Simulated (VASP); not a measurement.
# Gap, carriers and strain in CdCl2 (R-3m), part 7 of 11

Aim: the gap of CdCl2, the masses at its band edges and their response to strain. The start is a cell from a database of measured crystal structures.

VASP 6.6.1, plane waves and PAW; the level of theory is named at each step.

So far, least gap on mesh and path (eV): step 3 (bands on a dense mesh, PBEsol) 3.39; step 5 (bands with spin-orbit coupling, PBEsol, spin-orbit coupling) 3.38; step 8 (bands on the mesh of the strain series, PBEsol) 3.39; step 10 (bands of the strained cell, strain hydrostatic -0.5 %, PBEsol) 3.40.

The database entry behind the starting cell has ideal inner coordinates that were not refined, so it need not match the best structure at ambient conditions.

## (12) Bands of the strained cell, strain hydrostatic 0.5 %

Level of this step: PBEsol; plane waves and PAW (Cd, Cl) (VASP).

The input, INCAR:

```
SYSTEM = CdCl2
PREC = Accurate
ENCUT = 400
EDIFF = 1E-06
NELM = 100
ISMEAR = 0
SIGMA = 0.02
LREAL = .FALSE.
ALGO = Normal
GGA = PS
NBANDS = 26
LORBIT = 11
LWAVE = .FALSE.
LCHARG = .FALSE.
KPAR = 4
ISIF = 2
```

The input, POSCAR:

```
CdCl2
1.0
    1.9346250422      1.1169562895      5.8491000000
   -1.9346250422      1.1169562895      5.8491000000
    0.0000000000     -2.2339125779      5.8491000000
Cd Cl
1 2
Direct
    0.0000000000      0.0000000000      0.0000000000
    0.2534343090      0.2534343090      0.2534343090
    0.7465656910      0.7465656910      0.7465656910
```

The input, KPOINTS:

```
Automatic mesh
0
Gamma
8 8 8
0 0 0
```

The input, KPOINTS_OPT:

```
Line mode
16
Line-mode
Reciprocal
  0.00000000   0.00000000   0.00000000 GAMMA
  0.50000000   0.00000000   0.00000000 L

  0.50000000   0.00000000   0.00000000 L
  0.50000000   0.19097768  -0.19097768 B1

  0.80902232   0.50000000   0.19097768 B
  0.50000000   0.50000000   0.50000000 Z

  0.50000000   0.50000000   0.50000000 Z
  0.00000000   0.00000000   0.00000000 GAMMA

  0.00000000   0.00000000   0.00000000 GAMMA
  0.34548884   0.00000000  -0.34548884 X

  0.65451116   0.34548884   0.00000000 Q
  0.50000000   0.50000000   0.00000000 F

  0.50000000   0.50000000   0.00000000 F
  0.65451116   0.65451116   0.19097768 P1

  0.65451116   0.65451116   0.19097768 P1
  0.50000000   0.50000000   0.50000000 Z

  0.50000000   0.00000000   0.00000000 L
  0.80902232   0.34548884   0.34548884 P
```

PAW data sets: Cd and Cl (PBE family, release 64).

Run with:

```console
mpirun -np 4 vasp_std
```

What it wrote:

```text
[... set-up lines as in an earlier step ...]
 entering main loop
       N       E                     dE             d eps       ncg     rms          rms(c)
DAV:   1     0.154313619698E+03    0.15431E+03   -0.10823E+04  3500   0.734E+02
DAV:   2    -0.192345182420E+00   -0.15451E+03   -0.14727E+03  4072   0.213E+02
DAV:   3    -0.890471077963E+01   -0.87124E+01   -0.86733E+01  4222   0.518E+01
DAV:   4    -0.897897318809E+01   -0.74262E-01   -0.74243E-01  4144   0.491E+00
[...]
DAV:  11    -0.841560195842E+01   -0.13696E-04   -0.11773E-04  3808   0.952E-02    0.291E-02
DAV:  12    -0.841560787384E+01   -0.59154E-05   -0.17055E-05  3676   0.262E-02    0.889E-03
DAV:  13    -0.841560845976E+01   -0.58592E-06   -0.18315E-06  3942   0.115E-02
   1 F= -.84156085E+01 E0= -.84156085E+01  d E =-.127510E-18
 Start KPOINTS_OPT (optional k-point list driver)
k-point batch [1-65\144]
       N       E                     dE             ncg
DAV:   1     0.140243734221E+04   -0.26792E+05     3476
DAV:   2    -0.874729804502E+04   -0.10150E+05     4080
DAV:   3    -0.931055919258E+04   -0.56326E+03     4128
DAV:   4    -0.931535310948E+04   -0.47939E+01     4152
DAV:   5    -0.931542379049E+04   -0.70681E-01     4214
DAV:   6    -0.931542515937E+04   -0.13689E-02     4182
DAV:   7    -0.931542518923E+04   -0.29864E-04     4234
DAV:   8    -0.931542518983E+04   -0.59455E-06     3162
[...]
k-point batch [131-144\144]
       N       E                     dE             ncg
DAV:   1     0.344455249579E+05   -0.10483E+05      736
DAV:   2     0.323063911261E+05   -0.21391E+04      886
DAV:   3     0.321887882497E+05   -0.11760E+03      896
DAV:   4     0.321877911292E+05   -0.99712E+00      904
DAV:   5     0.321877762474E+05   -0.14882E-01      914
DAV:   6     0.321877759624E+05   -0.28497E-03      936
DAV:   7     0.321877759563E+05   -0.60906E-05      910
DAV:   8     0.321877759562E+05   -0.11780E-06      760
```

The job ended after 56 s (4 MPI ranks of AMD EPYC 9R45, shared host; peak memory 1.3 GiB; 3.6 min of CPU time).

OUTCAR, selected parts (step 12):

```text
  Total       -0.3583219     -0.3583219      0.0555871      0.0000000      0.0000000      0.0000000
  in kB       -7.5702573     -7.5702573      1.1743867      0.0000000      0.0000000      0.0000000
  external PRESSURE =      -4.6553760 kB  Pullay stress =       0.0000000 kB

 POSITION                                       TOTAL-FORCE (eV/Angst)
 -----------------------------------------------------------------------------------
      0.00000      0.00000      0.00000         0.000000      0.000000      0.000000
      0.00000      0.00000      4.44709        -0.000000     -0.000000     -0.001163
      0.00000      0.00000     13.10021        -0.000000      0.000000      0.001163
 -----------------------------------------------------------------------------------
    total drift:                               -0.000000     -0.000000     -0.000000

  FREE ENERGIE OF THE ION-ELECTRON SYSTEM (eV)
  ---------------------------------------------------
  free  energy   TOTEN  =        -8.4156084598 eV

  energy  without entropy=       -8.4156084598  energy(sigma->0) =       -8.41560846

[... 2 parts as in an earlier step ...]

[... 1 further part left out ...]
[key lines of the parts left out:]
E-fermi :  -0.3568
```

The electronic bands at the labelled points (eV, zero at the valence-band top; v1 is the highest filled band, c1 the lowest empty one):

```
          point     v4     v3     v2     v1    c1    c2    c3    c4
              Γ  -0.70  -0.21  -0.21  -0.20  3.38  5.96  8.87  8.87
0.47 of the way  -1.16  -1.08  -0.27  -0.25  4.66  7.08  8.02  9.59
              L  -1.56  -1.53  -0.60  -0.31  4.93  7.29  9.41  9.80
0.47 of the way  -1.94  -1.73  -0.45  -0.44  5.21  8.09  9.18  9.27
             B1  -2.12  -1.69  -0.42  -0.31  5.23  8.12  8.50  9.43
      jump to B  -2.12  -1.69  -0.42  -0.31  5.23  8.12  8.50  9.43
0.53 of the way  -1.29  -0.81  -0.66  -0.21  4.94  7.49  8.32  9.10
              Z  -0.80  -0.80  -0.12  -0.12  4.44  6.01  9.14  9.14
0.53 of the way  -0.75  -0.64  -0.17  -0.17  3.85  6.01  8.98  8.98
              Γ  -0.70  -0.21  -0.21  -0.20  3.38  5.96  8.87  8.87
0.47 of the way  -1.72  -0.94  -0.60  -0.03  4.91  7.47  7.79  9.60
              X  -2.26  -1.72  -0.42  -0.33  5.26  8.28  8.44  9.71
      jump to Q  -2.26  -1.72  -0.42  -0.33  5.26  8.28  8.44  9.71
0.47 of the way  -1.98  -1.24  -0.35  -0.12  4.84  7.24  8.65  9.41
              F  -1.72  -1.15  -0.08   0.00  4.44  6.54  8.89  9.48
0.53 of the way  -1.71  -1.17  -0.10  -0.06  4.47  6.62  8.93  9.52
             P1  -1.68  -1.19  -0.20  -0.13  4.56  6.81  9.03  9.62
0.47 of the way  -1.25  -0.83  -0.69  -0.12  4.86  7.16  8.68  9.63
              Z  -0.80  -0.80  -0.12  -0.12  4.44  6.01  9.14  9.14
      jump to L  -1.56  -1.53  -0.60  -0.31  4.93  7.29  9.41  9.80
0.53 of the way  -1.61  -1.39  -0.45  -0.24  4.78  7.14  9.28  9.60
              P  -1.68  -1.19  -0.20  -0.13  4.56  6.81  9.03  9.62
```

Of the projections kept (Cd, Cl), the largest for each band there; the rest of the weight can lie on other orbitals:

```
point       v4       v3       v2       v1       c1       c2       c3       c4
    Γ  Cl 0.97  Cl 0.86  Cl 0.86  Cl 0.99  Cd 0.52  Cd 0.73  Cd 0.94  Cd 0.94
    L  Cl 0.93  Cl 0.95  Cl 0.87  Cl 0.87  Cd 0.61  Cd 0.57  Cd 0.50  Cl 0.54
   B1  Cl 0.85  Cl 0.90  Cl 0.90  Cl 0.89  Cd 0.57  Cd 0.58  Cl 0.60  Cd 0.51
    B  Cl 0.85  Cl 0.90  Cl 0.90  Cl 0.89  Cd 0.57  Cd 0.58  Cl 0.60  Cd 0.51
    Z  Cl 0.97  Cl 0.97  Cl 0.86  Cl 0.86  Cl 0.55  Cd 0.58  Cd 0.92  Cd 0.92
    Γ  Cl 0.97  Cl 0.86  Cl 0.86  Cl 0.99  Cd 0.52  Cd 0.73  Cd 0.94  Cd 0.94
```

For the least gap on mesh and path, step 8 gave 3.39 eV; this run, with strain hydrostatic 0.5 %, gives 3.38 eV.

## (13) Strained cell, atoms relaxed, strain along x -0.5 %

Changes to INCAR since step 12:

```diff
@@ -10,3 +10,3 @@
 GGA = PS
-NBANDS = 26
+NBANDS = 19
 LORBIT = 11
@@ -15,2 +15,5 @@
 KPAR = 4
+IBRION = 2
+NSW = 30
 ISIF = 2
+EDIFFG = -0.003
```

The input, POSCAR:

```
CdCl2
1.0
    1.9153750418      1.1113992930      5.8200000000
   -1.9153750418      1.1113992930      5.8200000000
    0.0000000000     -2.2227985850      5.8200000000
Cd Cl
1 2
Direct
    0.0000000000      0.0000000000      0.0000000000
    0.2525217022      0.2525217022      0.2525217022
    0.7474782978      0.7474782978      0.7474782978
```

KPOINTS is that of step 12.

Run with:

```console
mpirun -np 4 vasp_std
```

What it wrote:

```text
[... set-up lines as in an earlier step ...]
 entering main loop
       N       E                     dE             d eps       ncg     rms          rms(c)
DAV:   1     0.159156785590E+03    0.15916E+03   -0.11325E+04  5788   0.101E+03
DAV:   2     0.437580933630E+00   -0.15872E+03   -0.15390E+03  6971   0.267E+02
DAV:   3    -0.887303276200E+01   -0.93106E+01   -0.92817E+01  6662   0.673E+01
DAV:   4    -0.896929552751E+01   -0.96263E-01   -0.96229E-01  7210   0.718E+00
[...]
DAV:  11    -0.841534114852E+01    0.19973E-05   -0.10108E-04  6461   0.116E-01    0.220E-02
DAV:  12    -0.841535267302E+01   -0.11525E-04   -0.21030E-05  6113   0.394E-02    0.583E-03
DAV:  13    -0.841535295831E+01   -0.28529E-06   -0.23475E-06  7074   0.191E-02
   1 F= -.84153530E+01 E0= -.84153530E+01  d E =-.841535E+01
[...]
N       E                     dE             d eps       ncg     rms          rms(c)
DAV:   1    -0.841540442167E+01   -0.51749E-04   -0.80311E-03  5718   0.422E-01    0.498E-02
DAV:   2    -0.841543078836E+01   -0.26367E-04   -0.29310E-04  6400   0.103E-01    0.171E-02
DAV:   3    -0.841542996624E+01    0.82212E-06   -0.25554E-06  7085   0.117E-02
   2 F= -.84154300E+01 E0= -.84154300E+01  d E =-.770079E-04
 trial-energy change:   -0.000077  1 .order   -0.000076   -0.000091   -0.000062
 step:   3.1508(harm=  3.1508)  dis= 0.00464  next Energy=    -8.415496 (dE=-0.143E-03)
[...]
N       E                     dE             d eps       ncg     rms          rms(c)
DAV:   1    -0.841538373718E+01    0.47051E-04   -0.36640E-02  5712   0.900E-01    0.104E-01
DAV:   2    -0.841550281468E+01   -0.11908E-03   -0.13292E-03  6380   0.219E-01    0.349E-02
DAV:   3    -0.841549970247E+01    0.31122E-05   -0.11754E-05  7275   0.251E-02    0.234E-02
DAV:   4    -0.841549839155E+01    0.13109E-05   -0.14787E-05  6123   0.209E-02    0.633E-03
DAV:   5    -0.841549837023E+01    0.21323E-07   -0.22603E-06  5729   0.883E-03
   3 F= -.84154984E+01 E0= -.84154984E+01  d E =-.145412E-03
[...]
reached required accuracy - stopping structural energy minimisation
```

Elapsed: 67 s, on 4 MPI ranks; peak memory 1.3 GiB.

Parts of OUTCAR (step 13):

```text
  Total       -0.0529507     -0.1339679      0.1382882      0.0000000      0.0016706      0.0000000
  in kB       -1.1412592     -2.8874416      2.9805583      0.0000000      0.0360065      0.0000000
  external PRESSURE =      -0.3493808 kB  Pullay stress =       0.0000000 kB

 POSITION                                       TOTAL-FORCE (eV/Angst)
 -----------------------------------------------------------------------------------
      0.00000     -0.00000      0.00000        -0.000000      0.000000     -0.000000
      0.00000     -0.00046      4.40439         0.000000     -0.001843     -0.000187
      0.00000      0.00046     13.05561         0.000000      0.001843      0.000187
 -----------------------------------------------------------------------------------
    total drift:                               -0.000000      0.000000     -0.000000

  FREE ENERGIE OF THE ION-ELECTRON SYSTEM (eV)
  ---------------------------------------------------
  free  energy   TOTEN  =        -8.4154983702 eV

  energy  without entropy=       -8.4154983702  energy(sigma->0) =       -8.41549837

[... 1 part as in an earlier step ...]

[... 3 further parts left out ...]
[key lines of the parts left out:]
E-fermi :  -0.2000
```

The run keeps the 4 symmetry operations of its start, so it cannot find a distortion of lower symmetry.

Hardly anything moved in the relaxation; the energy changed by under 0.2 meV an atom.

## (14) Bands of the strained cell, strain along x -0.5 %

Changes to INCAR since step 13:

```diff
@@ -10,3 +10,3 @@
 GGA = PS
-NBANDS = 19
+NBANDS = 26
 LORBIT = 11
@@ -15,5 +15,2 @@
 KPAR = 4
-IBRION = 2
-NSW = 30
 ISIF = 2
-EDIFFG = -0.003
```

The input, POSCAR:

```
CdCl2
1.0
    1.9153750418      1.1113992930      5.8200000000
   -1.9153750418      1.1113992930      5.8200000000
    0.0000000000     -2.2227985850      5.8200000000
Cd Cl
1 2
Direct
    0.0000000000      0.0000000000      0.0000000000
    0.2521864250      0.2521864250      0.2523956029
    0.7478135750      0.7478135750      0.7476043971
```

KPOINTS is that of step 13.

The input, KPOINTS_OPT:

```
Line mode
16
Line-mode
Reciprocal
  0.00000000   0.00000000   0.00000000 GAMMA
  0.50000000   0.50000000   1.00000000 Y

  0.50000000   0.50000000   1.00000000 Y
  0.69097768   0.69097768   1.11804465 F

  0.69097768   0.69097768   1.11804465 F
  0.00000000   0.00000000   0.50000000 L

  0.00000000   0.00000000   0.50000000 L
  0.19156642  -0.19156642   0.50000000 I

 -0.19156642  -0.80843358  -0.50000000 I1
 -0.50000000  -0.50000000  -0.50000000 Z

 -0.50000000  -0.50000000  -0.50000000 Z
 -0.69097768  -0.69097768  -0.11804465 F1

  0.50000000   0.50000000   1.00000000 Y
  0.61936090   0.38063910   1.00000000 X1

  0.38063910  -0.38063910   0.00000000 X
  0.00000000   0.00000000   0.00000000 GAMMA

  0.00000000   0.00000000   0.00000000 GAMMA
  0.50000000   0.00000000   0.50000000 N

  0.00000000  -0.50000000   0.00000000 M
  0.00000000   0.00000000   0.00000000 GAMMA
```

Run with:

```console
mpirun -np 4 vasp_std
```

What it wrote:

```text
[... set-up lines as in an earlier step ...]
 entering main loop
       N       E                     dE             d eps       ncg     rms          rms(c)
DAV:   1     0.153999510081E+03    0.15400E+03   -0.10824E+04  8080   0.735E+02
DAV:   2    -0.466339553153E+00   -0.15447E+03   -0.14737E+03  9460   0.213E+02
DAV:   3    -0.890057816102E+01   -0.84342E+01   -0.83977E+01  9686   0.516E+01
DAV:   4    -0.897146257190E+01   -0.70884E-01   -0.70864E-01  9638   0.480E+00
[...]
DAV:  11    -0.841549233092E+01   -0.10894E-04   -0.12137E-04  8874   0.983E-02    0.298E-02
DAV:  12    -0.841549740515E+01   -0.50742E-05   -0.16969E-05  8736   0.264E-02    0.967E-03
DAV:  13    -0.841549790634E+01   -0.50119E-06   -0.17651E-06  8772   0.113E-02
   1 F= -.84154979E+01 E0= -.84154979E+01  d E =-.790225E-35
 Start KPOINTS_OPT (optional k-point list driver)
k-point batch [1-150\160]
       N       E                     dE             ncg
DAV:   1     0.290357782363E+04   -0.86664E+05     8096
DAV:   2    -0.199348326773E+05   -0.22838E+05     9520
DAV:   3    -0.211625172390E+05   -0.12277E+04     9566
DAV:   4    -0.211729235163E+05   -0.10406E+02     9718
DAV:   5    -0.211730755985E+05   -0.15208E+00     9774
DAV:   6    -0.211730785353E+05   -0.29367E-02     9830
DAV:   7    -0.211730785993E+05   -0.64097E-04     9762
DAV:   8    -0.211730786006E+05   -0.12556E-05     7472
DAV:   9    -0.211730786008E+05   -0.18373E-06     6560
k-point batch [151-160\160]
       N       E                     dE             ncg
DAV:   1     0.864848735762E+05   -0.13221E+04      544
DAV:   2     0.848719891733E+05   -0.16129E+04      612
DAV:   3     0.847755443200E+05   -0.96445E+02      646
DAV:   4     0.847746992824E+05   -0.84504E+00      636
DAV:   5     0.847746874211E+05   -0.11861E-01      666
DAV:   6     0.847746871895E+05   -0.23159E-03      620
DAV:   7     0.847746871843E+05   -0.52075E-05      684
DAV:   8     0.847746871842E+05   -0.10757E-06      452
```

Wall time 87 s (4 MPI ranks); peak memory 1.7 GiB; 5.8 min of CPU time.

OUTCAR, selected parts (step 14):

```text
  Total       -0.0423782     -0.1236811      0.1430562      0.0000000      0.0017703      0.0000000
  in kB       -0.9133870     -2.6657280      3.0833243      0.0000000      0.0381561      0.0000000
  external PRESSURE =      -0.1652636 kB  Pullay stress =       0.0000000 kB

 POSITION                                       TOTAL-FORCE (eV/Angst)
 -----------------------------------------------------------------------------------
      0.00000      0.00000      0.00000         0.000000      0.000000     -0.000000
      0.00000     -0.00046      4.40439         0.000000     -0.001879     -0.000570
      0.00000      0.00046     13.05561         0.000000      0.001879      0.000570
 -----------------------------------------------------------------------------------
    total drift:                                0.000000      0.000000      0.000000

  FREE ENERGIE OF THE ION-ELECTRON SYSTEM (eV)
  ---------------------------------------------------
  free  energy   TOTEN  =        -8.4154979063 eV

  energy  without entropy=       -8.4154979063  energy(sigma->0) =       -8.41549791

[... 1 part as in an earlier step ...]

[... 2 further parts left out ...]
[key lines of the parts left out:]
E-fermi :  -0.1416
```

The path was typed for another setting of this lattice: F, F1, X, X1 and Y lie outside the first zone, so these labels don't mark the standard points and true extrema may be missed.

The electronic bands at the labelled points (eV, zero at the valence-band top; v1 is the highest filled band, c1 the lowest empty one):

```
          point     v4     v3     v2     v1    c1    c2    c3    c4
              Γ  -0.69  -0.22  -0.22  -0.21  3.40  5.97  8.90  8.96
0.53 of the way  -1.24  -1.06  -0.78  -0.19  4.91  7.53  8.68  9.64
              Y  -1.72  -1.22  -0.08   0.00  4.43  6.52  8.84  9.49
0.47 of the way  -1.70  -1.27  -0.09  -0.01  4.48  6.54  8.89  9.53
              F  -1.63  -1.44  -0.14  -0.06  4.64  6.63  9.01  9.66
0.53 of the way  -1.66  -1.28  -0.26  -0.14  4.59  6.85  9.01  9.63
              L  -1.61  -1.54  -0.66  -0.32  4.98  7.30  9.30  9.77
0.47 of the way  -1.95  -1.82  -0.48  -0.48  5.26  8.09  9.12  9.25
              I  -2.15  -1.73  -0.46  -0.34  5.24  8.04  8.44  9.45
     jump to I1  -2.15  -1.73  -0.46  -0.34  5.24  8.04  8.44  9.45
0.53 of the way  -1.29  -0.88  -0.68  -0.22  4.98  7.56  8.32  9.10
              Z  -0.82  -0.81  -0.11  -0.10  4.52  6.04  9.19  9.25
0.47 of the way  -1.30  -0.90  -0.71  -0.11  4.89  7.23  8.80  9.54
             F1  -1.63  -1.44  -0.14  -0.06  4.64  6.63  9.01  9.66
      jump to Y  -1.72  -1.22  -0.08   0.00  4.43  6.52  8.84  9.49
0.47 of the way  -1.86  -1.23  -0.25  -0.06  4.64  6.87  8.77  9.35
             X1  -2.18  -1.48  -0.43  -0.28  5.11  7.83  8.34  9.64
      jump to X  -2.18  -1.48  -0.43  -0.28  5.11  7.83  8.34  9.64
0.47 of the way  -2.09  -1.23  -0.79  -0.02  5.17  7.60  8.44  9.58
              Γ  -0.69  -0.22  -0.22  -0.21  3.40  5.97  8.90  8.96
0.47 of the way  -1.17  -1.16  -0.19  -0.10  4.69  6.73  8.19  9.65
              N  -1.75  -1.20  -0.09   0.00  4.41  6.49  8.84  9.44
      jump to M  -1.60  -1.56  -0.65  -0.34  4.96  7.27  9.30  9.77
0.53 of the way  -1.22  -1.08  -0.29  -0.27  4.71  7.10  8.07  9.63
              Γ  -0.69  -0.22  -0.22  -0.21  3.40  5.97  8.90  8.96
```

Of the projections kept (Cd, Cl), the largest for each band there; the rest of the weight can lie on other orbitals:

```
point       v4       v3       v2       v1       c1       c2       c3       c4
    Γ  Cl 0.97  Cl 0.99  Cl 0.86  Cl 0.86  Cd 0.51  Cd 0.72  Cd 0.94  Cd 0.94
    Y  Cl 0.93  Cl 0.95  Cl 0.87  Cl 0.90  Cd 0.68  Cd 0.54  Cd 0.90  Cd 0.78
    F  Cl 0.93  Cl 0.94  Cl 0.87  Cl 0.90  Cd 0.64  Cd 0.53  Cd 0.60  Cd 0.76
    L  Cl 0.94  Cl 0.93  Cl 0.87  Cl 0.87  Cd 0.61  Cd 0.56  Cd 0.50  Cl 0.53
    I  Cl 0.85  Cl 0.89  Cl 0.90  Cl 0.89  Cd 0.57  Cd 0.59  Cl 0.60  Cd 0.50
   I1  Cl 0.85  Cl 0.89  Cl 0.90  Cl 0.89  Cd 0.57  Cd 0.59  Cl 0.60  Cd 0.50
```

For the least gap on mesh and path, step 8 gave 3.39 eV; this run, with strain along x -0.5 %, gives 3.40 eV.

(Continued in part 8 of 11.)

[Lines on the potential files, build, host, timing and source positions are cut from VASP's logs without a mark.]

[Logs are printed without paths, hosts, clocks, repeated set-up lines and the standing remarks that a program may print on its own settings, such as how far it seeks lower states.]

[Hosts, paths, dates, database ids (printed as entryN), source tags and the programs' standing remarks are cut or masked in the printed files.]

[In band tables of VASP the shares of atoms and orbitals are scaled to a sum of 1 inside the atoms' spheres.]

[Gaps and slopes under strain along one axis are those of the sampled path and mesh points; where strain splits equal valleys, another of them can be the edge.]
